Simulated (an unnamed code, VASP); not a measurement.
# HfS2: VASP beside the unnamed code, part 2 of 2

Aim: how closely do two programs agree when they are given the same cell, functional and k mesh? Of the first pair: The structure shown is the start of the unnamed-code relaxation below; VASP solves that cell, so the two are compared at the walk's first step.

VASP 6.6.1 and the unnamed code.

So far. Step 4 (Comparison): The forces differ by 31 meV/Å r.m.s., which is 54.0 % of the r.m.s. force of 0.057 eV/Å (both taken over all components).

### Step 7. VASP: single point, PBE with D3(BJ), start cell, pair 2

Level of this step: PBE with D3(BJ); plane waves and PAW (Hf_pv, S) (VASP).

The same cell, functional and mesh now go to VASP, with its own data sets.

Contents of INCAR:

```
SYSTEM = HfS2
PREC = Accurate
ENCUT = 400
EDIFF = 1E-06
NELM = 120
ISMEAR = 0
SIGMA = 0.01
LREAL = .FALSE.
ALGO = Normal
GGA = PE
IVDW = 12
NBANDS = 17
LASPH = .TRUE.
LORBIT = 11
LWAVE = .FALSE.
LCHARG = .FALSE.
ISIF = 2
GGA_COMPAT = .FALSE.
EFERMI = MIDGAP
KPAR = 2
```

Contents of POSCAR:

```
HfS2
1.0
    3.6240340000      0.0000000000      0.0000000000
   -1.8120170000      3.1385050000      0.0000000000
    0.0000000000      0.0000000000      5.7967190000
Hf S
1 2
Direct
    0.0000000000      0.0000000000      0.0000000000
    0.6666666136      0.3333332271      0.7475351143
    0.3333333864      0.6666667729      0.2524648857
```

Contents of KPOINTS:

```
Automatic mesh
0
Gamma
9 9 4
0 0 0
```

PAW data sets: Hf_pv and S (PBE family, release 64).

The run is started by

```console
$ mpirun -np 2 vasp_std
```

Numbers of over 12 decimals in the logs are rounded to 6 here.

Log:

```text
[... set-up lines as in an earlier step ...]
 entering main loop
       N       E                     dE             d eps       ncg     rms          rms(c)
DAV:   1     0.788580738564E+02    0.78858E+02   -0.96337E+03  1470   0.937E+02
DAV:   2    -0.201912319033E+02   -0.99049E+02   -0.96867E+02  1930   0.218E+02
DAV:   3    -0.246323406066E+02   -0.44411E+01   -0.44293E+01  1915   0.419E+01
DAV:   4    -0.246834172832E+02   -0.51077E-01   -0.51053E-01  2079   0.528E+00
[...]
DAV:  12    -0.228714528461E+02    0.10458E-04   -0.41594E-05  1784   0.344E-02    0.295E-02
DAV:  13    -0.228714546685E+02   -0.18224E-05   -0.60161E-06  1963   0.142E-02    0.467E-03
DAV:  14    -0.228714547925E+02   -0.12394E-06   -0.38927E-07  1135   0.376E-03
   1 F= -.23877376E+02 E0= -.23877376E+02  d E =0.000000E+00
```

OUTCAR, selected parts (step 7):

```text
 Edisp (eV)   -1.00592

  Total      -0.88073    -0.88073    -0.77113     0.00000     0.00000     0.00000
  in kB     -21.40213   -21.40213   -18.73865     0.00000     0.00000     0.00000
  external pressure =      -20.51 kB  Pullay stress =        0.00 kB

 POSITION                                       TOTAL-FORCE (eV/Angst)
 -----------------------------------------------------------------------------------
      0.00000      0.00000      0.00000        -0.000000      0.000000      0.000000
      1.81202      1.04617      4.33325         0.000000     -0.000000      0.240497
     -0.00000      2.09234      1.46347        -0.000000      0.000000     -0.240497
 -----------------------------------------------------------------------------------
    total drift:                               -0.000000     -0.000000      0.000000

  FREE ENERGIE OF THE ION-ELECTRON SYSTEM (eV)
  ---------------------------------------------------
  free  energy   TOTEN  =       -23.8773759815 eV

  energy  without entropy=      -23.8773759815  energy(sigma->0) =      -23.87737598

[... 1 part as in an earlier step ...]

[... 2 further parts left out ...]
[key lines of the parts left out:]
E-fermi :   4.0398
```

The run ends at a pressure of -2.05 GPa, with forces up to 0.24 eV/Å.

### Step 8. Comparison

What differs besides the data sets and the points named for the pairs above, as far as they apply: the data sets hold 38 valence electrons in the unnamed code (on its PAW soft_1 files) and 22 in VASP. Total energies have different zeros and are not compared.

Forces (eV/Å; atoms numbered as in POSCAR):

| atom | unnamed code x, y, z | VASP x, y, z |
| --- | --- | --- |
| Hf1 | 0.000, 0.000, 0.000 | 0.000, 0.000, 0.000 |
| S2 | 0.000, 0.000, 0.175 | 0.000, 0.000, 0.240 |
| S3 | 0.000, 0.000, -0.175 | 0.000, 0.000, -0.240 |

The forces differ by 31 meV/Å r.m.s., which is 27.0 % of the r.m.s. force of 0.113 eV/Å (both taken over all components).

### Step 9. VASP: zone-centre phonons, PBE with D3(BJ)

Second derivatives magnify differences that forces hide, and they need a tight electronic threshold. The cell compared in this pair holds 63.98 Å³, against 65.93 Å³ for the pair before.

Edit INCAR of step 7 so:

```diff
@@ -2,4 +2,4 @@
 PREC = Accurate
-ENCUT = 400
-EDIFF = 1E-06
+ENCUT = 500
+EDIFF = 1E-08
 NELM = 120
@@ -17,2 +17,6 @@
 ISIF = 2
+IBRION = 6
+NFREE = 2
+POTIM = 0.015
+NSW = 1
 GGA_COMPAT = .FALSE.
```

Contents of POSCAR:

```
HfS2
1.0
    3.5971996655      0.0000000000      0.0000000000
   -1.7985998327      3.1152662928      0.0000000000
    0.0000000000      0.0000000000      5.7096289502
Hf S
1 2
Direct
    0.0000000000      0.0000000000      0.0000000000
    0.6666666667      0.3333333333      0.7446714670
    0.3333333333      0.6666666667      0.2553285330
```

KPOINTS is that of step 7.

The run is started by

```console
$ mpirun -np 2 vasp_std
```

Log:

```text
[... set-up lines as in an earlier step ...]
 entering main loop
       N       E                     dE             d eps       ncg     rms          rms(c)
DAV:   1     0.871428749069E+02    0.87143E+02   -0.10832E+04  1470   0.112E+03
DAV:   2    -0.196615234840E+02   -0.10680E+03   -0.10403E+03  1919   0.237E+02
DAV:   3    -0.245370556929E+02   -0.48755E+01   -0.48612E+01  1977   0.445E+01
DAV:   4    -0.245933342649E+02   -0.56279E-01   -0.56250E-01  2009   0.552E+00
[...]
DAV:  15    -0.228457940085E+02   -0.23997E-07   -0.61365E-08  1998   0.147E-03    0.147E-03
DAV:  16    -0.228457940364E+02   -0.27991E-07   -0.16996E-08  1614   0.758E-04    0.576E-04
DAV:  17    -0.228457940265E+02    0.99449E-08   -0.56949E-10   989   0.148E-04
   1 F= -.23885534E+02 E0= -.23885534E+02  d E =0.000000E+00
[... from here on, the cycles between the ionic steps are left out ...]
   2 F= -.23885086E+02 E0= -.23885086E+02  d E =0.000000E+00
   3 F= -.23885086E+02 E0= -.23885086E+02  d E =0.000000E+00
   4 F= -.23883690E+02 E0= -.23883690E+02  d E =0.000000E+00
   5 F= -.23883690E+02 E0= -.23883690E+02  d E =0.000000E+00
   6 F= -.23884980E+02 E0= -.23884980E+02  d E =0.000000E+00
   7 F= -.23884980E+02 E0= -.23884980E+02  d E =0.000000E+00
   8 F= -.23885347E+02 E0= -.23885347E+02  d E =0.000000E+00
   9 F= -.23883310E+02 E0= -.23883310E+02  d E =0.000000E+00
 Finite differences progress:
  Degree of freedom:   4/  4
  Displacement:        2/  2
  Total:               8/  8
```

OUTCAR, selected parts (step 9):

```text
 Edisp (eV)   -1.03950

 Edisp (eV)   -1.03997

  Total      -0.19307    -0.19307    -0.24787    -0.00000     0.00000    -0.00000
  in kB      -4.83450    -4.83450    -6.20678    -0.00000     0.00000    -0.00000
  external pressure =       -5.29 kB  Pullay stress =        0.00 kB

 POSITION                                       TOTAL-FORCE (eV/Angst)
 -----------------------------------------------------------------------------------
      0.00000      0.00000      0.00000        -0.000000     -0.000000     -0.121561
      1.79860      1.03842      4.23680         0.000000      0.000000      0.227199
     -0.00000      2.07684      1.45783        -0.000000     -0.000000     -0.105638
 -----------------------------------------------------------------------------------
    total drift:                               -0.000000     -0.000000      0.000178

  FREE ENERGIE OF THE ION-ELECTRON SYSTEM (eV)
  ---------------------------------------------------
  free  energy   TOTEN  =       -23.8833104702 eV

  energy  without entropy=      -23.8833104702  energy(sigma->0) =      -23.88331047

[... 1 part as in an earlier step ...]

[... 2 further parts left out ...]
[key lines of the parts left out:]
E-fermi :   4.3395
```

The last energy, forces, stress and levels in OUTCAR belong to the last displaced cell, not to the cell of POSCAR.

Levels, forces or a CONTCAR printed for this step are those of its last displaced cell, not of the structure at rest.

### Step 10. The unnamed code: zone-centre phonons, PBE with D3(BJ)

The same cell, functional and mesh now go to the unnamed code, which takes its cutoff from its data sets.

The cell is taken from a series of runs on this material, whose earlier steps may have relaxed, scaled, displaced or heated it; both programs get it as it stands.

Contents of input.yaml:

```yaml
crystal:
  lattice:
    - [3.5971996655, 0.0, 0.0]
    - [-1.7985998327, 3.1152662928, 0.0]
    - [0.0, 0.0, 5.7096289502]
  atoms:
    - { symbol: Hf, position: [0.0, 0.0, 0.0] }
    - { symbol: S, position: [0.6666666667, 0.3333333333, 0.744671467] }
    - { symbol: S, position: [0.3333333333, 0.6666666667, 0.255328533] }
kpoints:
  mp_grid: { grid: [9, 9, 4] }
hamiltonian:
  xc: pbe
  dispersion: d3bj
  pseudopotentials: { kind: paw, paw: { folder: soft_1 } }
scf:
  occupations: { method: fixed }
output:
  eigenvalues: true
phonons:
  method: dfpt
  dielectric: true
  rigid_motions: translations
```

The run is started by

```console
$ dft run input.yaml --threads 4 --pin off --max-ram 15360MiB --backend cpu --events-out ev --progress --plain --runs-dir out
```

Log:

```text
[...]
Crystal: 3 atoms, lattice volume = 63.983 Å³
Basis set: ecut = 420 eV, 1231 PW (Γ), exchange–correlation on 50×50×80 points (8 copies of the dense FFT grid, shifted against one another)
Bands: 23, of which v1, the nominal top of the filled ones, is band 19 counted from 1 (18 counted from 0)
Symmetry: 12 space group operations
k-points: 95 of 324 (irreducible under 2 space group operations, time reversal used)
[...]
optical modes at Γ + LO–TO along q̂ = [1.0000, 0.0000, 0.0000]:
      ω (cm⁻¹)  modes    IR ((D/Å)²/amu)
[...]
optical modes at Γ + LO–TO along q̂ = [0.0000, 1.0000, 0.0000]:
      ω (cm⁻¹)  modes    IR ((D/Å)²/amu)
[...]
optical modes at Γ + LO–TO along q̂ = [0.0000, 0.0000, 1.0000]:
      ω (cm⁻¹)  modes    IR ((D/Å)²/amu)
        152.35      2            43.8237
        258.65      2             0.0000
        323.86      1             2.0556
        334.29      1             0.0000
[key lines of the parts left out:]
SCF converged after 12 iterations
Free energy (F): -17532.004849 eV
Fermi energy:    9.353662 eV
```

The job ended after 55 s (4 threads of Intel Xeon 6975P-C (Granite Rapids), shared host; peak memory 1.3 GiB).

### Step 11. Differences

What differs besides the data sets and the points named for the pairs above, as far as they apply: the data sets hold 38 valence electrons in the unnamed code (on its PAW soft_1 files) and 22 in VASP; the cutoff is 420 eV in the unnamed code and 500 eV in VASP; the unnamed code takes the dispersion share of the force constants at frozen C6 weights, VASP differentiates the full forces; VASP uses finite displacements, the unnamed code perturbation theory. Total energies have different zeros and are not compared.

Both answers:

| quantity | unnamed code | VASP | difference |
| --- | --- | --- | --- |
| optical mode 1 to 2 (cm⁻¹) | 152.3 | 150.4 | +1.32 % |
| optical mode 3 to 4 (cm⁻¹) | 258.6 | 257.8 | +0.33 % |
| optical mode 5 (cm⁻¹) | 306.0 | 306.5 | -0.15 % |
| optical mode 6 (cm⁻¹) | 334.3 | 334.5 | -0.07 % |

Modes are paired by rising frequency, not by their patterns, so a pair may set unlike modes beside each other; they are those without the splitting of longitudinal modes.

### Step 12. What came out

* r.m.s. force difference (single point, PBE with D3(BJ), start cell, pair 1): 31 meV/Å
* r.m.s. force difference (single point, PBE with D3(BJ), start cell, pair 2): 31 meV/Å
* r.m.s. difference of the optical zone-centre modes, each program's sorted by frequency (zone-centre phonons, PBE with D3(BJ)): 1.3 cm⁻¹
* difference in optical mode 1 to 2 (zone-centre phonons, PBE with D3(BJ)): +1.3 %

**Reading.** The r.m.s. force difference is 31 meV/Å (single point, PBE with D3(BJ), start cell, pair 1), beyond the 12 meV/Å picked in this series as the mark of a large difference. The data sets hold unlike numbers of valence electrons (38 in the unnamed code and 22 in VASP), so part of the differences may come from the potentials. For single point, PBE with D3(BJ), start cell, pair 1, no further run moves any of the tabulated differences by more than a quarter of its size. What causes the difference of the single point, PBE with D3(BJ), start cell, pair 2 pair stays open here. Among the rows given in per cent, the largest difference of the zone-centre phonons, PBE with D3(BJ) pair is in optical mode 1 to 2, +1.3 %. 4 further pairs of this series are not shown here. Such differences can come from data sets, numerical settings and the points named under the comparisons, not from the functional's error against experiment.

[Lines on the potential files, build, host, timing and source positions are cut from VASP's logs without a mark.]

[Logs are printed without paths, hosts, clocks, repeated set-up lines and the standing remarks that a program may print on its own settings, such as how far it seeks lower states.]

[Hosts, paths, dates, database ids (printed as entryN), source tags and the programs' standing remarks are cut or masked in the printed files.]

[VASP runs that did not converge can be left out without a line of their own.]
